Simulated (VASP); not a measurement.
# Hf7GaO16 (a cell with a defect) in VASP: notebook, part 2 of 2

VASP 6.6.1.

### Step 4. Single point, PBE

INCAR reads:

```
PREC = Accurate
ENCUT = 520
EDIFF = 1E-6
ISMEAR = 0
SIGMA = 0.01
LREAL = F
LASPH = T
NELM = 120
ALGO = Normal
ISIF = 2
LWAVE = F
LCHARG = F
GGA = PE
NELECT = 178.0
NBANDS = 108
GGA_COMPAT = F
```

KPOINTS reads:

```
Automatic mesh
0
Gamma
  1 1 1
  0.25 0.25 0.25
```

POSCAR reads:

```
Hf7GaO16
1.0
    0.0000000000      5.0697034800      5.1017273300
    5.2943205200      0.0000000000      5.1017273300
    5.2943205200      5.0697034800      0.0000000000
Hf Ga O
7 1 16
Direct
    0.2453828804      0.0028993922      0.0273218527
    0.2677526587      0.4760349580      0.9971920450
    0.7727819779      0.9693489796      0.4970928755
    0.2193652452      0.0221270009      0.5104366289
    0.7220856543      0.5229274817      0.0077599723
    0.2427337143      0.4929368219      0.4747936288
    0.7556493833      1.0002116474      0.9736098516
    0.7008178908      0.5051284812      0.5440173489
    0.0392762197      0.3396203204      0.0343656977
    0.5427067171      0.8369021137      0.5257697338
    0.4024578024      0.4682395021      0.6607321544
    0.9124449429      0.9786869078      0.1557722387
    0.1461386487      0.3649243840      0.3392405455
    0.6182290425      0.8789833107      0.8504244185
    0.3436113972      0.6550448401      0.1174841361
    0.8398938058      0.1661813738      0.6138029234
    0.1263915173      0.8615507083      0.4108076787
    0.6256953160      0.3643463794      0.9088863927
    0.4082510642      0.0789150725      0.1399964825
    0.8973044082      0.5844437431      0.6426179608
    0.2266956179      0.1579795665      0.7105502017
    0.7386125841      0.6468893880      0.2197886767
    0.0867900419      0.7941383719      0.8409106918
    0.5884611782      0.2877317996      0.3351767793
```

Potentials or basis: VASP PAW PBE potentials, release 64 (Hf_pv, Ga_d, O).

The run is started by

```
cat potpaw_PBE.64/Hf_pv/POTCAR potpaw_PBE.64/Ga_d/POTCAR potpaw_PBE.64/O/POTCAR > POTCAR
mpirun -np 1 vasp_std > vasp.out
```

OUTCAR:

```text
PREC = Accurate
   ENCUT = 520
   EDIFF = 1E-6
   ISMEAR = 0
   LREAL = F
   LASPH = T
   NELM = 120
   ISIF = 2
   GGA = PE
   NELECT = 178.0

 ion  position               nearest neighbor table
   1  0.245  0.003  0.027-  21 2.03  15 2.10  19 2.11  12 2.17   9 2.19  14 2.27  17 2.28   2 3.45
                             3 3.46   6 3.47   7 3.49   5 3.52   4 3.53   7 3.74   6 3.77   4 3.81
   2  0.268  0.476  0.997-  23 2.04  13 2.04  18 2.14   9 2.16  11 2.19  15 2.28  19 2.36   8 3.26
                             1 3.45   6 3.48   5 3.49   4 3.50   7 3.54   4 3.73   5 3.73   7 3.80
   3  0.773  0.969  0.497-  24 2.06  17 2.11  14 2.12  12 2.17  10 2.18  20 2.29  16 2.33   5 3.46
                             1 3.46   4 3.47   6 3.48   7 3.56   4 3.76   5 3.77   7 3.78   6 3.86
   4  0.219  0.022  0.510-  13 2.06  10 2.06  17 2.13  23 2.16  21 2.19  16 2.26  19 2.27   7 3.41
                             6 3.42   3 3.47   2 3.50   1 3.53   2 3.73   3 3.76   1 3.81
   5  0.722  0.523  0.008-   9 2.05  14 2.13  18 2.13  24 2.18  20 2.23  22 2.24  15 2.25   3 3.46
                             6 3.48   2 3.49   7 3.51   1 3.52   2 3.73   3 3.77   1 3.82   7 3.86
   6  0.243  0.493  0.475-  11 2.07  20 2.09  15 2.14  13 2.16  21 2.17  24 2.22  17 2.26   4 3.42
                             1 3.47   5 3.48   2 3.48   3 3.48   1 3.77   2 3.86   3 3.86
   7  0.756  0.000  0.974-  12 2.04  19 2.10  16 2.15  23 2.15  18 2.22  14 2.27  22 2.29   8 3.39
                             4 3.41   1 3.49   5 3.51   2 3.54   3 3.56   1 3.74   3 3.78   2 3.80
   8  0.701  0.505  0.544-  22 1.97  11 1.99  16 2.05  10 2.08  18 2.19  20 2.26   2 3.26   7 3.39

   9  0.039  0.340  0.034-   5 2.05   2 2.16   1 2.19
  10  0.543  0.837  0.526-   4 2.06   8 2.08   3 2.18
  11  0.402  0.468  0.661-   8 1.99   6 2.07   2 2.19
  12  0.912  0.979  0.156-   7 2.04   1 2.17   3 2.17
  13  0.146  0.365  0.339-   2 2.04   4 2.06   6 2.16
  14  0.618  0.879  0.850-   3 2.12   5 2.13   1 2.27   7 2.27
  15  0.344  0.655  0.117-   1 2.10   6 2.14   5 2.25   2 2.28
  16  0.840  0.166  0.614-   8 2.05   7 2.15   4 2.26   3 2.33
  17  0.126  0.862  0.411-   3 2.11   4 2.13   6 2.26   1 2.28
  18  0.626  0.364  0.909-   5 2.13   2 2.14   8 2.19   7 2.22
  19  0.408  0.079  0.140-   7 2.10   1 2.11   4 2.27   2 2.36
  20  0.897  0.584  0.643-   6 2.09   5 2.23   8 2.26   3 2.29
  21  0.227  0.158  0.711-   1 2.03   6 2.17   4 2.19
  22  0.739  0.647  0.220-   8 1.97   5 2.24   7 2.29
  23  0.087  0.794  0.841-   2 2.04   7 2.15   4 2.16
  24  0.588  0.288  0.335-   3 2.06   5 2.18   6 2.22

[... 195 lines left out ...]
 maximum number of plane-waves:      7389
 NGX is ok and might be reduce to    54
   NGX = 27   NGY = 27   NGZ = 27

 number of electron     177.9999999 magnetization

 Free energy of the ion-electron system (eV)
  ---------------------------------------------------
  ext. energy  EPLUGINS =         0.00000000
  ---------------------------------------------------
  free energy    TOTEN  =      -231.17755084 eV

  energy without entropy =     -231.17754641  energy(sigma->0) =     -231.17754862

 E-fermi :   2.9030     XC(G=0): -11.4554

 val. band max:        2.8776343688   @ k =   0.0000  -0.0000  -0.2500
 cond. band min:       2.9284452941   @ k =  -0.2500   0.0000   0.0000
 fundamental gap:      0.0508109253
 Fermi energy:         2.9030398187

 k-point     1 :       0.2500    0.2500    0.2500
  band No.  band energies     occupation
      1     -26.4675      2.00000
      2     -26.4345      2.00000
      3     -26.4215      2.00000
      4     -26.4055      2.00000
      5     -26.3247      2.00000
      6     -26.3063      2.00000
[... 405 lines left out ...]
    100       8.8593      0.00000
    101       8.9984      0.00000
 [bands above 101 left out]

------------------------ aborting loop because EDIFF is reached ----------------------------------------

  FORCE on cell =-STRESS in cart. coord.  units (eV):
  Direction    XX          YY          ZZ          XY          YZ          ZX
  --------------------------------------------------------------------------------------
  -------------------------------------------------------------------------------------
  Total      -17.3576226    -12.9651284    -13.0181513     -1.1789902      1.6824642     -2.1281355
  in kB     -101.5455263    -75.8485663    -76.1587611     -6.8973257      9.8427486    -12.4500137
  external PRESSURE =     -84.5176179 kB  Pullay stress =       0.0000000 kB

 VOLUME and BASIS-vectors are now :
 -----------------------------------------------------------------------------
  energy-cutoff  :      520.00
  volume of cell :      273.87
      direct lattice vectors                 reciprocal lattice vectors
     0.000000000  5.069703480  5.101727330    -0.094440825  0.098625097  0.098006022
     5.294320520  0.000000000  5.101727330     0.094440825 -0.098625097  0.098006022
     5.294320520  5.069703480  0.000000000     0.094440825  0.098625097 -0.098006022

 POSITION                                       TOTAL-FORCE (eV/Angst)
 -----------------------------------------------------------------------------------
      0.16000      1.38253      1.26667         0.082222      0.022128     -0.002213
      7.79974      6.41289      3.79460        -0.035887      0.013899      0.097578
      7.76381      6.43789      8.88788         0.027225     -0.066340     -0.024993
      2.81956      3.69988      1.23203        -0.013520     -0.255225      0.192722
      2.80963      3.70010      6.35172        -0.022169     -0.088330     -0.124242
      5.12348      3.63765      3.75319        -0.005549      0.004685     -0.009533
[... 16 lines left out ...]
      8.65647      4.70317      4.49426         0.059921      0.052259      0.057931
      3.29788      4.68257      4.47010         0.057050      0.177511      0.102370
 -----------------------------------------------------------------------------------
    total drift:                               -0.000411     -0.000553     -0.000222

  FREE ENERGIE OF THE ION-ELECTRON SYSTEM (eV)
  ---------------------------------------------------
  free  energy   TOTEN  =      -231.1775508443 eV

  energy  without entropy=     -231.1775464051  energy(sigma->0) =     -231.17754862
```

Wall time 7.3 min (1 thread of Intel Xeon (Emerald Rapids), shared host); peak memory 0.46 GiB.

What came out:

```yaml
Free_energy: -231.1776 eV
Largest_force: 0.320 eV/Å
```

Forces on the atoms (eV/Å):
```
Hf   0.082  0.022 -0.002
Hf  -0.036  0.014  0.098
Hf   0.027 -0.066 -0.025
Hf  -0.014 -0.255  0.193
Hf  -0.022 -0.088 -0.124
Hf  -0.006  0.005 -0.010
Hf  -0.007 -0.059 -0.052
Ga  -0.054  0.053  0.001
O   -0.048  0.037  0.169
O    0.155 -0.038  0.110
O    0.051 -0.122 -0.240
O   -0.053 -0.014 -0.043
O   -0.182  0.196 -0.058
O   -0.072  0.123 -0.019
O    0.054 -0.083  0.067
O   -0.095  0.142 -0.048
O    0.018  0.050 -0.062
O    0.119  0.093 -0.153
O    0.043 -0.122  0.052
O    0.077  0.034  0.200
O   -0.062  0.059 -0.215
O   -0.092 -0.208  0.001
O    0.060  0.052  0.058
O    0.057  0.178  0.102
```

Levels at points of the mesh, in eV from the Fermi level:
```csv
k point,band 86,band 87,band 88,band 89,band 90,band 91,band 92,band 93
"(0.25, 0.25, 0.25)",-0.42,-0.29,-0.19,-0.06,0.06,4.57,4.88,5.09
```

Caveat: the cell carries a net charge on a neutralising background, which shifts energy and pressure; the cell is charged against a uniform background, so pressure and absolute levels hang on convention; spin-orbit coupling is left out, which moves the levels of the heavy elements.
